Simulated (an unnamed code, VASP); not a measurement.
# Cross-check of LaSe between VASP and the unnamed code, part 2 of 2

Wanted: the spread between two codes on one cell, functional and k mesh. The cell is taken from a series of VASP runs on this material, whose earlier steps may have relaxed, scaled or displaced it; both programs get it as it stands.

VASP 6.6.1 and the unnamed code.

So far. Step 4 (Comparison): The walks stopped with -0.01 GPa left in the unnamed code and 0.00 GPa in VASP; each walk ends within a tolerance, so the volume difference is uncertain by about these residues over the bulk modulus, most in soft cells.

## (5) VASP: relaxation of cell and atoms, PBEsol, spin-orbit coupling

Level of this step: PBEsol, spin-orbit coupling; plane waves and PAW (La, Se) (VASP).

The relaxed volume is the usual yardstick between codes: its relative difference is about their pressure difference at one cell divided by the bulk modulus. The cell compared in this pair holds 54.51 Å³, against 57.31 Å³ for the pair before.

File INCAR:

```
SYSTEM = LaSe
PREC = Accurate
ENCUT = 450
EDIFF = 1E-06
NELM = 100
ISMEAR = 1
SIGMA = 0.15
LREAL = .FALSE.
ALGO = Normal
GGA = PS
LNONCOLLINEAR = .TRUE.
MAGMOM = 0 0 0 0 0 0
NBANDS = 28
GGA_COMPAT = .FALSE.
LASPH = .TRUE.
LSORBIT = .TRUE.
LMAXMIX = 6
LORBIT = 11
LWAVE = .FALSE.
LCHARG = .FALSE.
KPAR = 2
IBRION = 2
NSW = 50
ISIF = 3
EDIFFG = -0.004
```

File POSCAR:

```
LaSe
1.0
    0.0000000000      3.0094578406      3.0094578406
    3.0094578406      0.0000000000      3.0094578406
    3.0094578406      3.0094578406      0.0000000000
La Se
1 1
Direct
    0.0000000000      0.0000000000      0.0000000000
    0.5000000000      0.5000000000      0.5000000000
```

File KPOINTS:

```
Automatic mesh
0
Gamma
10 10 10
0 0 0
```

PAW data sets: La and Se (PBE family, release 64).

Started as:

```console
$ mpirun -np 2 vasp_ncl
```

Numbers of over 12 decimals in the logs are rounded to 6 here.

Log:

```text
[banner, memory and clock lines left out]
running    2 mpi-ranks, on    1 nodes
[...]
|                                                                             |
|               ----> ADVICE to this user running VASP <----                  |
|                                                                             |
|     You enforced a specific xc type in the INCAR file but a different       |
|     [... a line on the potential file left out ...]
|     I HOPE YOU KNOW WHAT YOU ARE DOING!                                     |
|                                                                             |

 LDA part: xc-table for (Slater+PW92), standard interpolation
 POSCAR, INCAR and KPOINTS ok, starting setup
[...]
entering main loop
       N       E                     dE             d eps       ncg     rms          rms(c)
DAV:   1     0.173895818529E+03    0.17390E+03   -0.54414E+03  2664   0.144E+03
DAV:   2     0.145601324977E+02   -0.15934E+03   -0.15077E+03  3544   0.265E+02
DAV:   3    -0.117769526548E+02   -0.26337E+02   -0.25087E+02  3984   0.143E+02
DAV:   4    -0.135111298865E+02   -0.17342E+01   -0.17095E+01  4804   0.334E+01
[...]
DAV:  14    -0.135638423336E+02   -0.59744E-05   -0.23883E-05  5112   0.333E-02    0.914E-03
DAV:  15    -0.135638441353E+02   -0.18017E-05   -0.10828E-05  4768   0.206E-02    0.295E-03
DAV:  16    -0.135638441236E+02    0.11717E-07   -0.15523E-06  4120   0.999E-03
   1 F= -.13563844E+02 E0= -.13564045E+02  d E =-.135638E+02  mag=    -0.0000    -0.0000    -0.0000
[...]
N       E                     dE             d eps       ncg     rms          rms(c)
DAV:   1    -0.135638758220E+02   -0.31687E-04   -0.96088E-04  3856   0.296E-01    0.299E-02
DAV:   2    -0.135638495468E+02    0.26275E-04   -0.91976E-05  4976   0.134E-01    0.126E-02
DAV:   3    -0.135638428156E+02    0.67311E-05   -0.34421E-05  4200   0.567E-02    0.362E-03
DAV:   4    -0.135638431277E+02   -0.31213E-06   -0.30325E-06  4152   0.230E-02
   2 F= -.13563843E+02 E0= -.13564045E+02  d E =0.995862E-06  mag=    -0.0000    -0.0000     0.0000
 trial-energy change:    0.000001  1 .order   -0.000001   -0.000005    0.000004
 step:   0.6015(harm=  0.6015)  dis= 0.00000  next Energy=   -13.563846 (dE=-0.163E-05)
 reached required accuracy - stopping structural energy minimisation
```

From OUTCAR (step 5):

```text
  Total        0.0057315      0.0057315      0.0057315     -0.0000000      0.0000000      0.0000000
  in kB        0.1685609      0.1685609      0.1685609     -0.0000000      0.0000000      0.0000000
  external PRESSURE =       0.1685609 kB  Pullay stress =       0.0000000 kB

 POSITION                                       TOTAL-FORCE (eV/Angst)
 -----------------------------------------------------------------------------------
      3.00883      0.00000      3.00883        -0.000000     -0.000000      0.000000
      3.00883      3.00883      3.00883         0.000000      0.000000     -0.000000
 -----------------------------------------------------------------------------------
    total drift:                                0.000000      0.000000      0.000000

  FREE ENERGIE OF THE ION-ELECTRON SYSTEM (eV)
  ---------------------------------------------------
  free  energy   TOTEN  =       -13.5638431277 eV

  energy  without entropy=      -13.5644491159  energy(sigma->0) =      -13.56404512

 magnetization (x)
# of ion       s       p       d       f       tot
--------------------------------------------------
    1        0.000  -0.000   0.000  -0.000   0.000
    2        0.000   0.000  -0.000   0.000   0.000
--------------------------------------------------
tot          0.000   0.000   0.000  -0.000   0.000

 magnetization (y)
# of ion       s       p       d       f       tot
--------------------------------------------------
    1        0.000  -0.000  -0.000   0.000   0.000
    2        0.000   0.000   0.000   0.000   0.000
--------------------------------------------------
tot          0.000   0.000  -0.000   0.000   0.000

 magnetization (z)
# of ion       s       p       d       f       tot
--------------------------------------------------
    1       -0.000   0.000  -0.000   0.000  -0.000
    2        0.000   0.000  -0.000   0.000   0.000
--------------------------------------------------
tot         -0.000   0.000  -0.000   0.000  -0.000

[... 1 part as in an earlier step ...]

[... 3 further parts left out ...]
[key lines of the parts left out:]
E-fermi :   8.0876
```

## (6) the unnamed code: relaxation of cell and atoms, PBEsol, spin-orbit coupling

The same cell, functional, mesh and smearing now go to the unnamed code, which takes its cutoff from its data sets.

The cell is taken from a series of VASP runs on this material, whose earlier steps may have relaxed, scaled or displaced it; both programs get it as it stands.

File input.yaml:

```yaml
crystal:
  lattice:
    - [0.0, 3.0094578406, 3.0094578406]
    - [3.0094578406, 0.0, 3.0094578406]
    - [3.0094578406, 3.0094578406, 0.0]
  atoms:
    - { symbol: La, position: [0.0, 0.0, 0.0] }
    - { symbol: Se, position: [0.5, 0.5, 0.5] }
hamiltonian:
  xc: pbesol
  pseudopotentials: { kind: paw_fr }
magnetization:
  noncollinear: true
  spin_orbit: true
kpoints:
  mp_grid: { grid: [10, 10, 10] }
scf:
  occupations: { method: methfessel_paxton, width: 0.15 }
relax:
  f_tol: 0.01
  max_steps: 60
  cell: { stress_tol: 0.05 }
output:
  forces: true
  stress: true
  write_density: true
  write_potential: true
  elf: true
  volumetric_format: npy
```

Started as:

```console
$ dft run input.yaml --threads 4 --pin off --max-ram 9216MiB --backend cpu --events-out ev --progress --plain --runs-dir out
```

Log:

```text
[...]
non-collinear run that drives no moment, with spin-orbit: no starting moment large enough to seed its density (crystal.atoms[].spin), no starting occupations that ask for one, no magnetisation constraint and no magnetic field, so the semilocal B_xc is pinned to zero
Crystal: 2 atoms, lattice volume = 54.512 Å³
[...]
--- Relaxed structure (1 steps of the walk, 1 accepted, 1 SCFs on fresh bases) ---
[...]
cell:  # Å, volume = 54.5123 Å³
    - [0.0, 3.0094578406, 3.0094578406]
    - [3.0094578406, 0.0, 3.0094578406]
    - [3.0094578406, 3.0094578406, 0.0]
  atoms:
    - { symbol: La, position: [0.0, 0.0, 0.0] }
    - { symbol: Se, position: [0.5, 0.5, 0.5] }
[key lines of the parts left out:]
SCF converged after 5 iterations
Magnetization: |M| = 0.0000 μB,  M = (+0.0000, +0.0000, +0.0000) μB
Free energy (F): -11594.904510 eV
Fermi energy:    12.324633 eV
P = ⅓ Tr σ = 0.0078 GPa (0.078 kbar)
```

It took 11 s on 4 threads of Intel Xeon 6975P-C (Granite Rapids), shared host; peak memory 0.7 GiB.

## (7) Side by side

What differs besides the data sets and the points named for the pairs above, as far as they apply: spin-orbit coupling enters by fully relativistic files in the unnamed code and inside the spheres in VASP; the data sets hold 27 valence electrons in the unnamed code (fully relativistic PAW (standard-fr) files) and 17 in VASP; the unnamed code makes its cores anew for this functional, VASP keeps those of its PBE data sets. Total energies have different zeros and are not compared.

Compared:

```tsv
quantity	unnamed code	VASP	difference
volume (Å³)	54.51	54.48	+0.06 %
edge a after relaxation, in the typed setting (Å)	4.256	4.255	+0.02 %
```

The walks stopped with 0.01 GPa left in the unnamed code and 0.02 GPa in VASP; each walk ends within a tolerance, so the volume difference is uncertain by about these residues over the bulk modulus, most in soft cells.

## (8) Outcome

```yaml
difference_in_volume_relaxation_of_cell_and_atoms_pbe: 0.16 %
difference_in_volume_relaxation_of_cell_and_atoms_pbesol_spin_orbit_coupling: 0.063 %
```

**Reading.** The difference in volume is 0.16 % (relaxation of cell and atoms, PBE), within the 1.2 % picked in this series as the mark of a large difference, as far as the stopping tolerances let one tell. Such differences can come from data sets, numerical settings and the points named under the comparisons, not from the functional's error against experiment.

[Lines on the potential files, build, host, timing and source positions are cut from VASP's logs without a mark.]

[Logs are printed without paths, hosts, clocks, repeated set-up lines and the standing remarks that a program may print on its own settings, such as how far it seeks lower states.]

[Hosts, paths, dates, database ids (printed as entryN), source tags and the programs' standing remarks are cut or masked in the printed files.]
